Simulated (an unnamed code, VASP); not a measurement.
## Na2S in two plane-wave programs

Wanted: the spread between two codes on one cell, functional and k mesh. The structure shown is the end of the unnamed-code relaxation below.

Main program and level: unnamed code; plane waves, with VASP 6.6.1 beside it; HSE06.

**1. The structure**

It takes space group Fm-3m (No. 225, cubic). Conventional cell: a = 6.523 Å, b = 6.523 Å, c = 6.523 Å, α = 90.00°, β = 90.00°, γ = 90.00°. Nearest to Na lie 4 S at 2.82 Å. Nearest to S lie 8 Na at 2.82 Å. Farther neighbours and most contacts between anions are not listed.

**2. The unnamed code: relaxation, HSE06**

The unnamed code runs on its default PAW (the set named soft_2) files.

This run makes the geometry at which the two programs are then compared.

The input, input.yaml:

```yaml
crystal:
  lattice:
    - [0.0, 3.2735, 3.2735]
    - [3.2735, 0.0, 3.2735]
    - [3.2735, 3.2735, 0.0]
  atoms:
    - { symbol: Na, position: [0.25, 0.25, 0.25] }
    - { symbol: Na, position: [0.75, 0.75, 0.75] }
    - { symbol: S, position: [0.0, 0.0, 0.0] }
kpoints:
  mp_grid: { grid: [4, 4, 4] }
hamiltonian:
  xc: hse06
scf:
  occupations: { method: gaussian, width: 0.02 }
output:
  forces: true
  stress: true
  eigenvalues: true
relax:
  adjacent_minimum: "off"
  f_tol: 0.005
  max_steps: 15
  cell: { stress_tol: 0.03 }
```

On the command line:

```console
$ dft run input.yaml --threads 4 --pin off --max-ram 8192MiB --backend cpu --events-out ev --progress --plain --runs-dir out
```

Numbers of over 12 decimals in the logs are rounded to 6 here.

What it wrote:

```text
Engine: dft, aarch64-unknown-linux-gnu
Pseudopotentials: kind: paw
Pseudopotential: Na, paw, valence charge 9, recommended cutoff 420 eV (normal), Na.paw
Pseudopotential: S, paw, valence charge 6, recommended cutoff 420 eV (normal), S.paw
Functional definition: HSE06
  parameter a = 0.25
  parameter omega = 0.11/bohr
  exchange = pbe_x - a*pbe_x_sr(omega) + a*exact_x_sr(omega)
  correlation = pbe_c
Crystal: 3 atoms, lattice volume = 70.156 Å³
Basis set: ecut = 420 eV, 1363 PW (Γ), exchange–correlation on 64×64×64 points (8 copies of the dense FFT grid, shifted against one another)
Bands: 16, of which v1, the nominal top of the filled ones, is band 12 counted from 1 (11 counted from 0)
Symmetry: 48 space group operations
Space group: Fm-3m (ITA 225), of the structure as read, at distance tolerance 4.1e-5 Å
k-points: 8 of 64
Non-local potential: Na, projectors of the file, l = 0: 3, l = 1: 2, l = 2: 1
Non-local potential: S, projectors of the file, l = 0: 2, l = 1: 2, l = 2: 2
PAW form: soft (Blöchl's): semilocal exchange-correlation on the pseudo side does not see the compensation charge
PAW frozen core: Na, regenerated for the run's functional, and the local potential with it (the file was generated under x = pbe(κ = 0.804, μ = 0.219515), c = pbe(β = 0.066725))
PAW frozen core: S, regenerated for the run's functional, and the local potential with it (the file was generated under x = pbe(κ = 0.804, μ = 0.219515), c = pbe(β = 0.066725))
PAW one-centre angular grid: Na, 110 points (default); XC on 96 Gauss nodes
PAW one-centre angular grid: S, 110 points (default); XC on 64 Gauss nodes
Initial density: superposition of atomic densities (neutral atoms: chi_scale 0, normalization atom), corrected by the library's trained network
Initial wavefunctions: pseudopotential atomic-orbital guess
Functional: x = pbe(κ = 0.804, μ = 0.219515), c = pbe(β = 0.066725), warm-up for x = pbe(κ = 0.804, μ = 0.219515) + 0.25 (exact − pbe) at short range (hse, ω = 0.207870 Å⁻¹), c = pbe(β = 0.066725); HSE06 as pw.x's `hse` composes it (authors' and Libxc's form: `xc: wpbeh`)
SCF iter   1: F=—  HF=-3878.136999 eV  |F-HF|=—  |Δ(HF+E_count)|=         —  Δρ=1.05e-3  dr2=1.67e-3  ethr=1.77e-3  ⟨swp⟩=10.1  Hψ=560  notcnv=0
preconditioner: auto → none  [insulator: Δε(μ)=2.456 eV  Ē_g=9.531 eV  σ=0.020 eV  W_gap=1.00  n_scr=14 (ndim 8)  ℏωp=12.5 eV  f_vac=0.119  D(μ)=0.00/eV (n_scr^D=0)]
iter 2 solved again at ethr=3.67e-7 eV; its pass at ethr=6.95e-6 eV (dr2=8.80e-5 eV) is discarded
SCF iter   2: F=-3878.136812 eV  HF=-3878.136868 eV  |F-HF|=5.57e-5  |Δ(HF+E_count)|=   1.31e-4  Δρ=3.02e-4  dr2=8.93e-5  ethr=3.67e-7  ⟨swp⟩=2.8  Hψ=606  notcnv=0  defer=1
SCF 1 stopped early in 2 iterations: F = -3878.136812 eV  dr2 = 8.93e-5
  greatest PAW one-centre occupation: 0.999 electrons in one spin orbital (limit 2), on the Na atom at site 1 (counted from 0), in its partial waves of l = 0
Initial density: handed on by an earlier stage of this run
Initial wavefunctions: those handed on with the density
Functional: x = pbe(κ = 0.804, μ = 0.219515) + 0.25 (exact − pbe) at short range (hse, ω = 0.207870 Å⁻¹), c = pbe(β = 0.066725); HSE06 as pw.x's `hse` composes it (authors' and Libxc's form: `xc: wpbeh`)
Exchange kernel: α = 0.2500, screened, ω = 0.2079 Å⁻¹, Wigner–Seitz truncation, v(0) = 1040.7647 eV·Å³, q-mesh 4×4×4, nearest image of the exchange supercell L = 18.52 Å, pair-density grid 18×18×18, without the augmentation charges, whose exchange is taken in its separable form by FFT convolution over the k-point mesh (sized by the pseudopotential files, 27×27×27 at the most), smooth part of the exact exchange by density-matrix convolution
Frozen-core exchange: fock
SCF iter   1: F=—  HF=-3879.137025 eV  |F-HF|=—  |Δ(HF+E_count)|=         —  Δρ=5.17e-3  dr2=1.15e-2  ethr=3.72e-6  ⟨swp⟩=5.9  Hψ=555  notcnv=0
preconditioner: auto → none  [insulator: Δε(μ)=3.445 eV  Ē_g=10.979 eV  σ=0.020 eV  W_gap=1.00  n_scr=14 (ndim 8)  ℏωp=12.5 eV  f_vac=0.119  D(μ)=0.00/eV (n_scr^D=0)]
SCF iter   2: F=—  HF=-3879.130848 eV  |F-HF|=—  |Δ(HF+E_count)|=   6.18e-3  Δρ=1.24e-3  dr2=1.08e-3  ethr=3.72e-6  ⟨swp⟩=4.0  Hψ=378  notcnv=0
SCF iter   3: F=—  HF=-3879.133883 eV  |F-HF|=—  |Δ(HF+E_count)|=   3.04e-3  Δρ=6.97e-4  dr2=2.86e-4  ethr=3.10e-6  ⟨swp⟩=3.1  Hψ=288  notcnv=0
SCF iter   4: F=—  HF=-3879.133801 eV  |F-HF|=—  |Δ(HF+E_count)|=   8.20e-5  Δρ=1.46e-4  dr2=1.47e-5  ethr=1.14e-6  ⟨swp⟩=3.0  Hψ=275  notcnv=0
SCF iter   5: F=-3879.133817 eV  HF=-3879.133820 eV  |F-HF|=2.82e-6  |Δ(HF+E_count)|=   1.83e-5  Δρ=2.93e-5  dr2=1.78e-6  ethr=5.19e-8  ⟨swp⟩=3.0  Hψ=252  notcnv=0
SCF 2 stopped early in 5 iterations: F = -3879.133817 eV  dr2 = 1.78e-6
hybrid outer 1: dexx = +3.435e-3 eV, tail = 1.32e-5 eV
[...]
SCF iter   2: F=—  HF=-3879.134466 eV  |F-HF|=—  |Δ(HF+E_count)|=   9.63e-8  Δρ=3.85e-6  dr2=4.90e-9  ethr=7.81e-10  ⟨swp⟩=4.0  Hψ=303  notcnv=0
SCF iter   3: F=—  HF=-3879.134466 eV  |F-HF|=—  |Δ(HF+E_count)|=   2.21e-8  Δρ=2.25e-6  dr2=1.43e-9  ethr=1.57e-11  ⟨swp⟩=3.0  Hψ=320  notcnv=0
[...]
SCF 9 converged in 7 iterations: F = -3879.134466 eV  dr2 = 1.93e-13
[...]
Exchange kernel: α = 0.2500, screened, ω = 0.2079 Å⁻¹, Wigner–Seitz truncation, v(0) = 1040.5577 eV·Å³, q-mesh 4×4×4, nearest image of the exchange supercell L = 18.45 Å, pair-density grid 18×18×18, without the augmentation charges, whose exchange is taken in its separable form by FFT convolution over the k-point mesh (sized by the pseudopotential files, 27×27×27 at the most), smooth part of the exact exchange by density-matrix convolution
Frozen-core exchange: fock
iter 1 solved again at ethr=1.11e-11 eV; its pass at ethr=1.00e-1 eV (dr2=2.66e-9 eV) is discarded
SCF iter   1: F=—  HF=-3879.134443 eV  |F-HF|=—  |Δ(HF+E_count)|=         —  Δρ=5.04e-6  dr2=2.44e-9  ethr=1.11e-11  ⟨swp⟩=17.1  Hψ=989  notcnv=1
preconditioner: auto → none  [insulator: Δε(μ)=3.829 eV  Ē_g=11.433 eV  σ=0.020 eV  W_gap=1.00  n_scr=14 (ndim 8)  ℏωp=12.6 eV  f_vac=0.129  D(μ)=0.00/eV (n_scr^D=0)]
SCF iter   2: F=—  HF=-3879.134443 eV  |F-HF|=—  |Δ(HF+E_count)|=   8.66e-9  Δρ=2.31e-6  dr2=6.15e-10  ethr=9.26e-12  ⟨swp⟩=3.0  Hψ=298  notcnv=0
iter 3 solved again at ethr=1.00e-12 eV; its pass at ethr=1.64e-12 eV (dr2=2.45e-11 eV) is discarded
SCF iter   3: F=—  HF=-3879.134443 eV  |F-HF|=—  |Δ(HF+E_count)|=   3.18e-9  Δρ=5.62e-7  dr2=3.21e-10  ethr=1.00e-12  ⟨swp⟩=2.0  Hψ=480  notcnv=0
SCF iter   4: F=—  HF=-3879.134443 eV  |F-HF|=—  |Δ(HF+E_count)|=   4.73e-9  Δρ=5.61e-7  dr2=9.37e-11  ethr=1.00e-12  ⟨swp⟩=5.5  Hψ=431  notcnv=0
SCF iter   5: F=-3879.134443 eV  HF=-3879.134443 eV  |F-HF|=1.69e-10  |Δ(HF+E_count)|=  8.00e-11  Δρ=2.27e-8  dr2=2.13e-12  ethr=1.00e-12  ⟨swp⟩=3.0  Hψ=287  notcnv=0
SCF 11 converged in 5 iterations: F = -3879.134443 eV  dr2 = 2.13e-12
hybrid outer 1: dexx = +4.655e-9 eV, tail = 1.41e-11 eV
Exchange kernel: α = 0.2500, screened, ω = 0.2079 Å⁻¹, Wigner–Seitz truncation, v(0) = 1040.5577 eV·Å³, q-mesh 4×4×4, nearest image of the exchange supercell L = 18.45 Å, pair-density grid 18×18×18, without the augmentation charges, whose exchange is taken in its separable form by FFT convolution over the k-point mesh (sized by the pseudopotential files, 27×27×27 at the most), smooth part of the exact exchange by density-matrix convolution
Frozen-core exchange: fock
SCF iter   1: F=—  HF=-3879.134443 eV  |F-HF|=—  |Δ(HF+E_count)|=         —  Δρ=5.74e-8  dr2=1.88e-12  ethr=1.00e-12  ⟨swp⟩=12.2  Hψ=531  notcnv=0
SCF iter   2: F=-3879.134443 eV  HF=-3879.134443 eV  |F-HF|=0.00e0  |Δ(HF+E_count)|=  1.82e-12  Δρ=1.16e-8  dr2=3.51e-14  ethr=1.00e-12  ⟨swp⟩=2.0  Hψ=224  notcnv=0
SCF 12 converged in 2 iterations: F = -3879.134443 eV  dr2 = 3.51e-14
  Residual-converged pass: ⟨swp⟩=3.9  Hψ=332  notcnv=0  max |occ|·‖R‖ = 9.8e-9 eV (tolerance 1.0e-8 eV)  dr2=3.98e-14  dr2_onsite=3.83e-15  max |Δocc| = 0.0e0
hybrid outer 2: dexx = +1.990e-13 eV, tail = 9.86e-14 eV, Δε = 2.15e-6 eV (about 1.96e-7 eV left of the loop's levels)
relax step   4: F+E_penalty+E_count = -3879.13444327 eV  Δ(F+E_penalty+E_count) = +2.248e-5 eV  max|allowed force component| = 3.778e-17 eV/Å  Δτ_max = 0.0000 Å  P = +0.001 GPa  Ω = 69.400 Å³  stress off target by 1.37e-3 GPa  SCF on the basis re-selected at this cell (its energy is not comparable with the rows above)  (7 SCF iters)
basis re-selected at this cell: Δ(F+E_penalty+E_count) = +2.248e-5 eV, ΔP = +0.000 GPa vs the last step (what re-selecting the basis moved, of the pressure what is left beyond the Pulay correction that the steps carried, after the strain that the cell walked since its last selection, with what the two solves' SCF thresholds leave and, on support functions, any second-order correction that the steps lacked; it is no m [...]
hybrid SCF converged: 2 outer / 7 inner (+0 warm-up), last move |dexx| = 1.99e-13 eV, tail = 9.86e-14 eV
Stability not checked: this state was not tested for a lower state beside it, because the functional holds exact exchange (a hybrid, or Hartree-Fock), whose exchange loop this test does not read (fock_operator; see scf.lower_state_search)
Free energy (F): -3879.134443 eV
Frozen-core exchange: fock
Harris-Foulkes:  -3879.134443 eV  (|F-HF|=0.00e0)
Internal energy: -3879.134443 eV  (E = F + TS)
E sigma→0 (E₀):  -3879.134443 eV
Fermi energy:    3.116852 eV
--- Per-component energies (eV) ---
  E_band       = -504.002098
  E_kinetic    = 350.373743
  E_local      = -2819.322518  (includes V_loc(G=0)·N_el)
  E_nonlocal   = 258.960735
  E_hartree    = 1022.898545
  E_xc         = -142.081762
  E_vxc        = -151.864259  (∫ρ·V_xc dr)
  E_exx        = -97.330432  (= α·E_x^exact, valence–valence)
  E_paw        = -1064.513272  (= ΣΔE_a)
  E_vpaw       = 6.714025  (= ΣTr[D̂ρ^β])
  E_aug_tail   = -0.000046  (compensation charges beyond the density's cutoff)
  E_ewald      = -1387.958266
  E_core_change = -0.161173  (= ΣΔE_core)
  E_smearing   = -0.000000  (= −TS)
  E_closure    = -0.000000  (closes the sum)
  Σ components = -3879.134443   (vs F -3879.134443, Δ=-4.55e-13)
--- Forces (eV/Å), atoms counted from 1 ---
  atom   1  Na     0.00000000     0.00000000     0.00000000
  atom   2  Na    -0.00000000    -0.00000000    -0.00000000
  atom   3  S     -0.00000000     0.00000000    -0.00000000
  max |Σ_I F_I| component: 1.16e-17 eV/Å
--- Stress (GPa, compression-positive) ---
        0.001372       0.000000      -0.000000
        0.000000       0.001372       0.000000
       -0.000000       0.000000       0.001372
  P = ⅓ Tr σ = 0.0014 GPa (0.014 kbar)
--- Band table (eV; the first three rows and the last of 8) ---
  k-point 0: bands = [... 8 lower, -9.8330, 1.3637, 1.3637, 1.3637, 4.8699, 10.3010, 10.3010, 10.3010]
  k-point 1: bands = [... 8 lower, -9.6990, 0.3191, 1.2879, 1.2879, 6.2651, 9.6085, 10.1853, 10.1853]
  k-point 2: bands = [... 8 lower, -9.5580, -0.4019, 1.2160, 1.2160, 7.2943, 8.9495, 9.6361, 9.6361]
  k-point 7: bands = [... 8 lower, -9.4705, 0.2698, 0.2698, 0.7389, 7.1519, 9.8339, 9.8499, 9.8499]
--- Relaxed structure (3 steps of the walk, 3 accepted, 1 SCFs on fresh bases) ---
  F+E_penalty+E_count = -3879.13444327 eV   max|allowed force component| = 3.778e-17 eV/Å   (the final SCF, on the basis selected at the relaxed cell)
  cell:  # Å, volume = 69.4001 Å³
    - [0, 3.261695, 3.261695]
    - [3.261695, 0, 3.261695]
    - [3.261695, 3.261695, 0]
  atoms:
    - { symbol: Na, position: [0.250000, 0.250000, 0.250000] }
    - { symbol: Na, position: [0.750000, 0.750000, 0.750000] }
    - { symbol: S, position: [0, 0, 0] }
```

Wall time 11 s (4 threads of Arm Neoverse V2, shared host); peak memory 0.69 GiB.

[end of part 1 of 2]

[Lines on the potential files, build, host, timing and source positions are cut from VASP's logs without a mark.]

[Logs are printed without paths, hosts, clocks, repeated set-up lines and the standing remarks that a program may print on its own settings, such as how far it seeks lower states.]

[Hosts, paths, dates, database ids (printed as entryN), source tags and the programs' standing remarks are cut or masked in the printed files.]

[VASP runs that did not converge can be left out without a line of their own.]
